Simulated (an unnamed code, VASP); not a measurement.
## KScSe2 in two plane-wave programs

One calculation is typed for both programs; each brings its own data sets and cutoff. How far apart do they land? The cell is invented: As first built, before any earlier steps moved the atoms (in the runner's words): it takes the ScAgSe2 structure with some of its atoms replaced by other elements, volume scaled by an estimate. It may not be a known or stable phase. The cell is taken from a series of VASP runs on this material, whose earlier steps may have relaxed, scaled or displaced it; both programs get it as it stands.

Calculated with the unnamed code; plane waves, with VASP 6.6.1 beside it; relaxation of cell and atoms at PBE and band structure at HSE06.

## 1. Set-up

The structure is trigonal, space group P-3m1 (No. 164). Conventional cell: a = 3.992 Å, b = 3.992 Å, c = 7.783 Å, α = 90.00°, β = 90.00°, γ = 120.00°. Se has 3 Sc at 2.76 Å and 3 K at 3.31 Å nearest. Sc has 6 Se at 2.76 Å nearest. K has 6 Se at 3.31 Å nearest. As first built, before any earlier steps moved the atoms (in the runner's words): sites of the ScAgSe2 structure (space group 164) filled with other elements, volume scaled by an estimate. Farther neighbours and most contacts between anions are not listed.

## 2. The unnamed code: relaxation of cell and atoms, PBE

The unnamed code runs on its default PAW (the set named soft_2) files.

The relaxed volume is the usual yardstick between codes: its relative difference is about their pressure difference at one cell divided by the bulk modulus.

Input file input.yaml:

```yaml
crystal:
  lattice:
    - [3.9922854178, 0.0, 0.0]
    - [-1.9961427089, 3.4574202301, 0.0]
    - [0.0, 0.0, 7.7829970613]
  atoms:
    - { symbol: Se, position: [0.33333333, 0.66666667, 0.1941060751] }
    - { symbol: Se, position: [0.66666667, 0.33333333, 0.8058939249] }
    - { symbol: Sc, position: [0.0, 0.0, 0.0] }
    - { symbol: K, position: [0.0, 0.0, 0.5] }
hamiltonian:
  xc: pbe
  pseudopotentials: { kind: paw }
kpoints:
  mp_grid: { grid: [8, 8, 4] }
scf:
  occupations: { method: fermi_dirac, width: 0.05 }
relax:
  f_tol: 0.01
  max_steps: 60
  cell: { stress_tol: 0.05 }
output:
  forces: true
  stress: true
```

Started as:

```bash
dft run input.yaml --threads 4 --pin off --max-ram 9216MiB --backend cpu --events-out ev --progress --plain --runs-dir out
```

Numbers of over 12 decimals in the logs are rounded to 6 here.

The log of the run:

```text
Engine: dft, aarch64-unknown-linux-gnu
Pseudopotentials: kind: paw
Pseudopotential: Se, paw, valence charge 16, recommended cutoff 420 eV (normal), Se.paw
Pseudopotential: Sc, paw, valence charge 11, recommended cutoff 420 eV (normal), Sc.paw
Pseudopotential: K, paw, valence charge 9, recommended cutoff 420 eV (normal), K.paw
Functional definition: PBE
  parameter kappa = 0.804
  parameter beta = 0.066725
  exchange = pbe_x(kappa = kappa, mu = beta*pi^2/3)
  correlation = pbe_c(beta = beta)
Crystal: 4 atoms, lattice volume = 107.429 Å³
Basis set: ecut = 420 eV, 2127 PW (Γ), exchange–correlation on 54×54×108 points (8 copies of the dense FFT grid, shifted against one another)
Bands: 32, of which v1, the nominal top of the filled ones, is band 26 counted from 1 (25 counted from 0)
Symmetry: 12 space group operations
Space group: P-3m1 (ITA 164), of the structure as read, at distance tolerance 4.8e-5 Å
k-points: 35 of 256
Non-local potential: Se, projectors of the file, l = 0: 2, l = 1: 2, l = 2: 3, l = 3: 1
Non-local potential: Sc, projectors of the file, l = 0: 3, l = 1: 2, l = 2: 3, l = 3: 1
Non-local potential: K, projectors of the file, l = 0: 3, l = 1: 2, l = 2: 2
PAW form: soft (Blöchl's): semilocal exchange-correlation on the pseudo side does not see the compensation charge
PAW one-centre angular grid: Se, 590 points (default); XC on 64 Gauss nodes
PAW one-centre angular grid: Sc, 590 points (default); XC on 64 Gauss nodes
PAW one-centre angular grid: K, 110 points (default); XC on 64 Gauss nodes
Initial density: superposition of atomic densities (neutral atoms: chi_scale 0, normalization atom), corrected by the library's trained network
Initial wavefunctions: pseudopotential atomic-orbital guess
Functional: x = pbe(κ = 0.804, μ = 0.219515), c = pbe(β = 0.066725)
SCF iter   1: F=—  HF=-14618.160624 eV  |F-HF|=—  |Δ(HF+E_count)|=         —  Δρ=8.84e-4  dr2=8.39e-4  ethr=1.77e-3  ⟨swp⟩=6.7  Hψ=4694  notcnv=0
preconditioner: auto → Resta (q_TF=auto, 2.418 Å⁻¹)  ε∞=3.8  [insulator: Δε(μ)=1.395 eV  Ē_g=9.971 eV  σ=0.050 eV  W_gap=1.00  n_scr=22 (ndim 8)  ℏωp=16.8 eV  f_vac=0.086  D(μ)=0.00/eV (n_scr^D=0)  ε∞_Penn≈3.8]
SCF iter   2: F=—  HF=-14618.160317 eV  |F-HF|=—  |Δ(HF+E_count)|=   3.07e-4  Δρ=4.22e-4  dr2=1.57e-4  ethr=1.61e-6  ⟨swp⟩=2.0  Hψ=2220  notcnv=0
SCF iter   3: F=—  HF=-14618.160389 eV  |F-HF|=—  |Δ(HF+E_count)|=   7.22e-5  Δρ=2.16e-4  dr2=3.49e-5  ethr=3.01e-7  ⟨swp⟩=2.0  Hψ=1299  notcnv=0
SCF iter   4: F=—  HF=-14618.160443 eV  |F-HF|=—  |Δ(HF+E_count)|=   5.33e-5  Δρ=4.17e-5  dr2=2.74e-6  ethr=6.71e-8  ⟨swp⟩=2.0  Hψ=1381  notcnv=0
SCF iter   5: F=—  HF=-14618.160444 eV  |F-HF|=—  |Δ(HF+E_count)|=   1.32e-6  Δρ=1.01e-5  dr2=1.60e-7  ethr=5.26e-9  ⟨swp⟩=2.0  Hψ=1375  notcnv=0
SCF iter   6: F=-14618.160444 eV  HF=-14618.160444 eV  |F-HF|=3.79e-8  |Δ(HF+E_count)|=   1.38e-7  Δρ=4.17e-6  dr2=3.27e-8  ethr=1.92e-10  ⟨swp⟩=4.0  Hψ=3952  notcnv=0
SCF 1 converged in 6 iterations: F = -14618.160444 eV  dr2 = 3.27e-8
  greatest PAW one-centre occupation: 1.000 electrons in one spin orbital (limit 2), on the Se atom at site 1 (counted from 0), in its partial waves of l = 2
relax step   1: F+E_penalty+E_count = -14618.16044424 eV  Δ(F+E_penalty+E_count) = +0.000e0 eV  max|allowed force component| = 4.351e-2 eV/Å  Δτ_max = 0.0000 Å  P = -0.113 GPa  Ω = 107.429 Å³  (6 SCF iters, dr2 threshold 1.00e-7 eV, accepted)
[...]
relax step   2: F+E_penalty+E_count = -14618.16032506 eV  Δ(F+E_penalty+E_count) = +1.192e-4 eV  max|allowed force component| = 5.323e-2 eV/Å  Δτ_max = 0.0107 Å  P = +0.123 GPa  Ω = 107.259 Å³  energy of the carried Pulay correction = +1.011e-5 eV  (6 SCF iters, dr2 threshold 1.18e-7 eV, rejected (line search))
[...]
relax step   3: F+E_penalty+E_count = -14618.16069427 eV  Δ(F+E_penalty+E_count) = -2.500e-4 eV  max|allowed force component| = 2.049e-4 eV/Å  Δτ_max = 0.0048 Å  P = -0.001 GPa  Ω = 107.335 Å³  energy of the carried Pulay correction = +5.607e-6 eV  (9 SCF iters, accepted)
[...]
relax step   4: F+E_penalty+E_count = -14618.16068960 eV  Δ(F+E_penalty+E_count) = +4.669e-6 eV  max|allowed force component| = 2.027e-4 eV/Å  Δτ_max = 0.0000 Å  P = -0.001 GPa  Ω = 107.335 Å³  stress off target by 3.34e-3 GPa  SCF on the basis re-selected at this cell (its energy is not comparable with the rows above)  (3 SCF iters)
basis re-selected at this cell: Δ(F+E_penalty+E_count) = +4.669e-6 eV, ΔP = +0.000 GPa vs the last step (what re-selecting the basis moved, of the pressure what is left beyond the Pulay correction that the steps carried, after the strain that the cell walked since its last selection, with what the two solves' SCF thresholds leave and, on support functions, any second-order correction that the steps lacked; it is no m [...]
SCF converged after 3 iterations
Free energy (F): -14618.160690 eV
Harris-Foulkes:  -14618.160690 eV  (|F-HF|=5.46e-12)
Internal energy: -14618.160690 eV  (E = F + TS)
E sigma→0 (E₀):  -14618.160690 eV
Entropy (-TS):   -0.000000 eV (-0.000 meV/atom)
Fermi energy:    7.516564 eV
--- Per-component energies (eV) ---
  E_band       = -1050.809360
  E_kinetic    = 754.381124
  E_local      = -7054.857695  (includes V_loc(G=0)·N_el)
  E_nonlocal   = -1099.993629
  E_hartree    = 3273.720684
  E_xc         = -450.669636
  E_vxc        = -494.038686  (∫ρ·V_xc dr)
  E_paw        = -5558.036673  (= ΣΔE_a)
  E_vpaw       = 296.259010  (= ΣTr[D̂ρ^β])
  E_aug_tail   = -0.001218  (compensation charges beyond the density's cutoff)
  E_ewald      = -4482.703647
  E_smearing   = -0.000000  (= −TS)
  E_closure    = 0.000000  (closes the sum)
  Σ components = -14618.160690   (vs F -14618.160690, Δ=0.00e0)
--- Forces (eV/Å), atoms counted from 1 ---
  atom   1  Se     0.00000000     0.00000000    -0.00020274
  atom   2  Se    -0.00000000     0.00000000     0.00020274
  atom   3  Sc     0.00000000    -0.00000000     0.00000000
  atom   4  K     -0.00000000     0.00000000     0.00000000
  max |Σ_I F_I| component: 1.16e-18 eV/Å
--- Stress (GPa, compression-positive) ---
       -0.003077      -0.000000       0.000000
       -0.000000      -0.003077       0.000000
        0.000000       0.000000       0.003338
  P = ⅓ Tr σ = -0.0009 GPa (-0.009 kbar)
--- Relaxed structure (3 steps of the walk, 2 accepted, 1 SCFs on fresh bases) ---
  F+E_penalty+E_count = -14618.16068960 eV   max|allowed force component| = 2.027e-4 eV/Å   (the final SCF, on the basis selected at the relaxed cell)
  cell:  # Å, volume = 107.3348 Å³
    - [3.991416, 0.0, -1.9435606248047242e-19]
    - [-1.995708, 3.456668, 0]
    - [-3.788989472873329e-19, 0, 7.779571]
  atoms:
    - { symbol: Se, position: [0.333333, 0.666667, 0.193492] }
    - { symbol: Se, position: [0.666667, 0.333333, 0.806508] }
    - { symbol: Sc, position: [0, 0, 0] }
    - { symbol: K, position: [0, 0, 0.5] }
```

Elapsed: 6.2 s, on 4 threads of Arm Neoverse V1, shared host; peak memory 0.46 GiB; 23 s of CPU time.

## 3. VASP: relaxation of cell and atoms, PBE

The same cell, functional, mesh and smearing now go to VASP, with its own data sets and cutoff.

Lines of VASP's logs that name or quote its potential files are left out.

Input file INCAR:

```
SYSTEM = KScSe2
PREC = Accurate
ENCUT = 400
EDIFF = 1E-06
NELM = 100
ISMEAR = -1
SIGMA = 0.05
LREAL = .FALSE.
ALGO = Normal
GGA = PE
NBANDS = 22
LORBIT = 11
LWAVE = .FALSE.
LCHARG = .FALSE.
KPAR = 2
IBRION = 2
NSW = 60
ISIF = 3
EDIFFG = -0.01
```

Input file POSCAR:

```
KScSe2
1.0
    3.9922854178      0.0000000000      0.0000000000
   -1.9961427089      3.4574202301      0.0000000000
    0.0000000000      0.0000000000      7.7829970613
Se Sc K
2 1 1
Direct
    0.3333333300      0.6666666700      0.1941060751
    0.6666666700      0.3333333300      0.8058939249
    0.0000000000      0.0000000000      0.0000000000
    0.0000000000      0.0000000000      0.5000000000
```

Input file KPOINTS:

```
Automatic mesh
0
Gamma
8 8 4
0 0 0
```

The projector-augmented-wave data sets are Se, Sc_sv and K_sv (PBE family, release 64).

Started as:

```bash
mpirun -np 2 vasp_std
```

The log of the run:

```text
[banner, memory and clock lines left out]
running    2 mpi-ranks, on    1 nodes
 distrk:  each k-point on    1 cores,    2 groups
 distr:  one band on    1 cores,    1 groups

 POSCAR found type information on POSCAR SeScK
 POSCAR found :  3 types and       4 ions
 LDA part: xc-table for (Slater+PW92), standard interpolation
 POSCAR, INCAR and KPOINTS ok, starting setup
 FFT: planning ... GRIDC
 FFT: planning ... GRID_SOFT
 FFT: planning ... GRID
 WAVECAR not read
 entering main loop
       N       E                     dE             d eps       ncg     rms          rms(c)
DAV:   1     0.262223191663E+03    0.26222E+03   -0.11756E+04  1540   0.109E+03
DAV:   2     0.786121403118E+01   -0.25436E+03   -0.24445E+03  1608   0.372E+02
DAV:   3    -0.222220989901E+02   -0.30083E+02   -0.29210E+02  2840   0.105E+02
DAV:   4    -0.232489610891E+02   -0.10269E+01   -0.10239E+01  2078   0.164E+01
DAV:   5    -0.233100921942E+02   -0.61131E-01   -0.61112E-01  2642   0.370E+00    0.874E+00
DAV:   6    -0.207314759214E+02    0.25786E+01   -0.65525E+00  2234   0.229E+01    0.388E+00
DAV:   7    -0.206999684026E+02    0.31508E-01   -0.65192E-01  1930   0.442E+00    0.255E+00
DAV:   8    -0.206855520605E+02    0.14416E-01   -0.16324E-01  1978   0.225E+00    0.456E-01
DAV:   9    -0.206874038164E+02   -0.18518E-02   -0.40540E-02  2600   0.153E+00    0.264E-01
DAV:  10    -0.206875851212E+02   -0.18130E-03   -0.44236E-03  2224   0.765E-01    0.116E-01
DAV:  11    -0.206878585321E+02   -0.27341E-03   -0.11483E-03  2206   0.410E-01    0.660E-02
DAV:  12    -0.206878810929E+02   -0.22561E-04   -0.20310E-04  2484   0.171E-01    0.273E-02
DAV:  13    -0.206879421882E+02   -0.61095E-04   -0.95180E-05  1658   0.555E-02    0.970E-03
DAV:  14    -0.206879436762E+02   -0.14881E-05   -0.10481E-05  2230   0.302E-02    0.431E-03
DAV:  15    -0.206879442574E+02   -0.58117E-06   -0.20528E-06  1446   0.133E-02
   1 F= -.20687944E+02 E0= -.20687944E+02  d E =-.206879E+02
[...]
2 F= -.20688010E+02 E0= -.20688010E+02  d E =-.662325E-04
[...]
3 F= -.20688033E+02 E0= -.20688033E+02  d E =-.889116E-04
 curvature:  -1.12 expect dE=-0.832E-04 dE for cont linesearch -0.776E-06
 trial: gam= 0.93760 g(F)=  0.159E-06 g(S)=  0.741E-04 ort =-0.779E-05 (trialstep = 0.800E+00)
 search vector abs. value=  0.137E-03
 bond charge predicted
       N       E                     dE             d eps       ncg     rms          rms(c)
DAV:   1    -0.206883219423E+02   -0.28824E-03   -0.89262E-03  2028   0.897E-01    0.104E-01
DAV:   2    -0.206881176884E+02    0.20425E-03   -0.60256E-04  2410   0.336E-01    0.383E-02
DAV:   3    -0.206880751548E+02    0.42534E-04   -0.84474E-05  2132   0.576E-02    0.242E-02
DAV:   4    -0.206880680801E+02    0.70747E-05   -0.26741E-05  2776   0.431E-02    0.169E-02
DAV:   5    -0.206880667838E+02    0.12963E-05   -0.92286E-07  1438   0.689E-03    0.411E-03
DAV:   6    -0.206880661620E+02    0.62186E-06   -0.19186E-06  1646   0.768E-03
   4 F= -.20688066E+02 E0= -.20688066E+02  d E =-.329930E-04
 trial-energy change:   -0.000033  1 .order   -0.000035   -0.000054   -0.000016
 step:   1.1332(harm=  1.1332)  dis= 0.00159  next Energy=   -20.688071 (dE=-0.379E-04)
 reached required accuracy - stopping structural energy minimisation
```

OUTCAR, selected parts (step 3):

```text
ion  position               nearest neighbor table
   1  0.333  0.667  0.194-   3 2.76   3 2.76   3 2.76
   2  0.667  0.333  0.806-   3 2.76   3 2.76   3 2.76
   3  0.000  0.000  0.000-   1 2.76   2 2.76   2 2.76   1 2.76   2 2.76   1 2.76
   4  0.000  0.000  0.500-

  LATTYP: Found a hexagonal cell.
 ALAT       =     3.9922854178
 C/A-ratio  =     1.9495091775

 Subroutine GETGRP returns: Found 12 space group operations
 (whereof 12 operations were pure point group operations)

The static configuration has the point symmetry D_3d.

 Found     35 irreducible k-points:

   k-points           NKPTS =     35   k-points in BZ     NKDIM =     35   number of bands    NBANDS=     22

   dimension x,y,z NGX =    28 NGY =   28 NGZ =   54
   dimension x,y,z NGXF=    56 NGYF=   56 NGZF=  108

   ENCUT  =  400.0 eV  29.40 Ry    5.42 a.u.   6.51  6.51 12.69*2*pi/ulx,y,z

   NELECT =      32.0000    total number of electrons

 k-points in reciprocal lattice and weights: Automatic mesh
   0.00000000  0.00000000  0.00000000       0.004
   0.12500000  0.00000000  0.00000000       0.023
   0.25000000  0.00000000  0.00000000       0.023
   0.37500000  0.00000000  0.00000000       0.023
   0.50000000  0.00000000  0.00000000       0.012
   0.12500000  0.12500000  0.00000000       0.023
   0.25000000  0.12500000  0.00000000       0.047
   0.37500000  0.12500000  0.00000000       0.047
   0.25000000  0.25000000  0.00000000       0.023
[...]
0.25000000  0.25000000  0.50000000       0.023
   0.37500000  0.25000000  0.50000000       0.023

 average (electrostatic) potential at core
       1 -54.9192       2 -54.9192       3 -49.1307       4 -35.1458

 E-fermi :   2.8035

 k-point     1 :       0.0000    0.0000    0.0000
  band No.  band energies     occupation
    ...
     12       0.4543      2.00000
     13       0.4543      2.00000
     14       1.4869      2.00000
     15       2.1204      2.00000
     16       2.1204      2.00000
     17       3.9092      0.00000
     18       4.0474      0.00000
     19       4.0474      0.00000
     20       5.1260      0.00000
     21       5.9078      0.00000
    ...

 k-point     2 :       0.1250    0.0000    0.0000
  band No.  band energies     occupation
    ...
     12       0.1180      2.00000
     13       0.4762      2.00000
     14       1.2824      2.00000
     15       1.5886      2.00000
     16       1.8539      2.00000
     17       3.9419      0.00000
     18       4.1792      0.00000
     19       4.2978      0.00000
     20       5.4662      0.00000
     21       5.7837      0.00000
    ...

 k-point     3 :       0.2500    0.0000    0.0000
  band No.  band energies     occupation
    ...
     12      -0.4321      2.00000
     13       0.1084      2.00000
     14       0.5190      2.00000
     15       1.3845      2.00000
     16       1.4030      2.00000
     17       3.8052      0.00000
     18       4.5425      0.00000
     19       4.6419      0.00000
     20       5.4404      0.00000
     21       5.8622      0.00000
    ...

  Total        0.0132459      0.0132459      0.0312556      0.0000000     -0.0000000      0.0000000
  in kB        0.1974217      0.1974217      0.4658459      0.0000000     -0.0000000      0.0000000
  external PRESSURE =       0.2868964 kB  Pullay stress =       0.0000000 kB

  energy-cutoff  :      400.00
  volume of cell :      107.50
      direct lattice vectors                 reciprocal lattice vectors
     3.993610769 -0.000000000  0.000000000     0.250399966  0.144568503 -0.000000000
    -1.996805384  3.458568017 -0.000000000     0.000000000  0.289137006 -0.000000000
     0.000000000  0.000000000  7.782777503     0.000000000  0.000000000  0.128488833

 POSITION                                       TOTAL-FORCE (eV/Angst)
 -----------------------------------------------------------------------------------
     -0.00000      2.30571      1.50636         0.000000      0.000000      0.002736
      1.99681      1.15286      6.27641        -0.000000     -0.000000     -0.002736
      3.99361     -0.00000      0.00000         0.000000     -0.000000      0.000000
      3.99361     -0.00000      3.89139         0.000000      0.000000      0.000000
 -----------------------------------------------------------------------------------
    total drift:                                0.000000     -0.000000     -0.000000

  FREE ENERGIE OF THE ION-ELECTRON SYSTEM (eV)
  ---------------------------------------------------
  free  energy   TOTEN  =       -20.6880661620 eV

  energy  without entropy=      -20.6880661041  energy(sigma->0) =      -20.68806613

 reached required accuracy - stopping structural energy minimisation

 total charge
# of ion       s       p       d       tot
------------------------------------------
    1        1.438   2.455   0.011   3.905
    2        1.438   2.455   0.011   3.905
    3        2.182   6.141   0.928   9.251
    4        1.962   5.579   0.035   7.576
--------------------------------------------------
tot          7.021  16.631   0.984  24.636

[... 3 further parts left out ...]
```

CONTCAR:

```
KScSe2
   1.00000000000000
     3.9936107685464410   -0.0000000000000000    0.0000000000000000
    -1.9968053842732205    3.4585680171559705   -0.0000000000000000
     0.0000000000000000    0.0000000000000000    7.7827775026765229
  Se              Sc              K
     2     1     1
Direct
     0.3333333300000021    0.6666666699999979    0.1935507778939885
     0.6666666699999979    0.3333333300000021    0.8064492221060114
     1.0000000000000000    0.0000000000000000    0.0000000000000000
     1.0000000000000000    0.0000000000000000    0.5000000000000000
```

The run keeps the 12 symmetry operations of its start, so it cannot find a distortion of lower symmetry.

## 4. Comparison

Known differences besides the potentials themselves: both relaxations stop at a tolerance, which leaves soft axes loose, and VASP keeps its plane-wave basis; the data sets hold 52 valence electrons in the unnamed code (default PAW (the set named soft_2) files) and 32 in VASP; the cutoff is 420 eV in the unnamed code and 400 eV in VASP; VASP leaves aspherical gradient terms in its spheres out (LASPH is not set), the unnamed code keeps them; the unnamed code adds a Pulay correction to the stress that steers its cell, VASP none. Total energies have different zeros and are not compared.

Both answers:

```tsv
quantity	unnamed code	VASP	difference
volume (Å³)	107.33	107.50	-0.15 %
edge a after relaxation, in the typed setting (Å)	3.991	3.994	-0.06 %
edge c after relaxation, in the typed setting (Å)	7.780	7.783	-0.04 %
```

The walks stopped with 0.00 GPa left in the unnamed code and 0.03 GPa in VASP; each walk ends within a tolerance, so the volume difference is uncertain by about these residues over the bulk modulus, most in soft cells.

(Continued in part 2 of 2.)

[Lines on the potential files, build, host, timing and source positions are cut from VASP's logs without a mark.]

[Logs are printed without paths, hosts, clocks, repeated set-up lines and the standing remarks that a program may print on its own settings, such as how far it seeks lower states.]

[Hosts, paths, dates, database ids (printed as entryN), source tags and the programs' standing remarks are cut or masked in the printed files.]
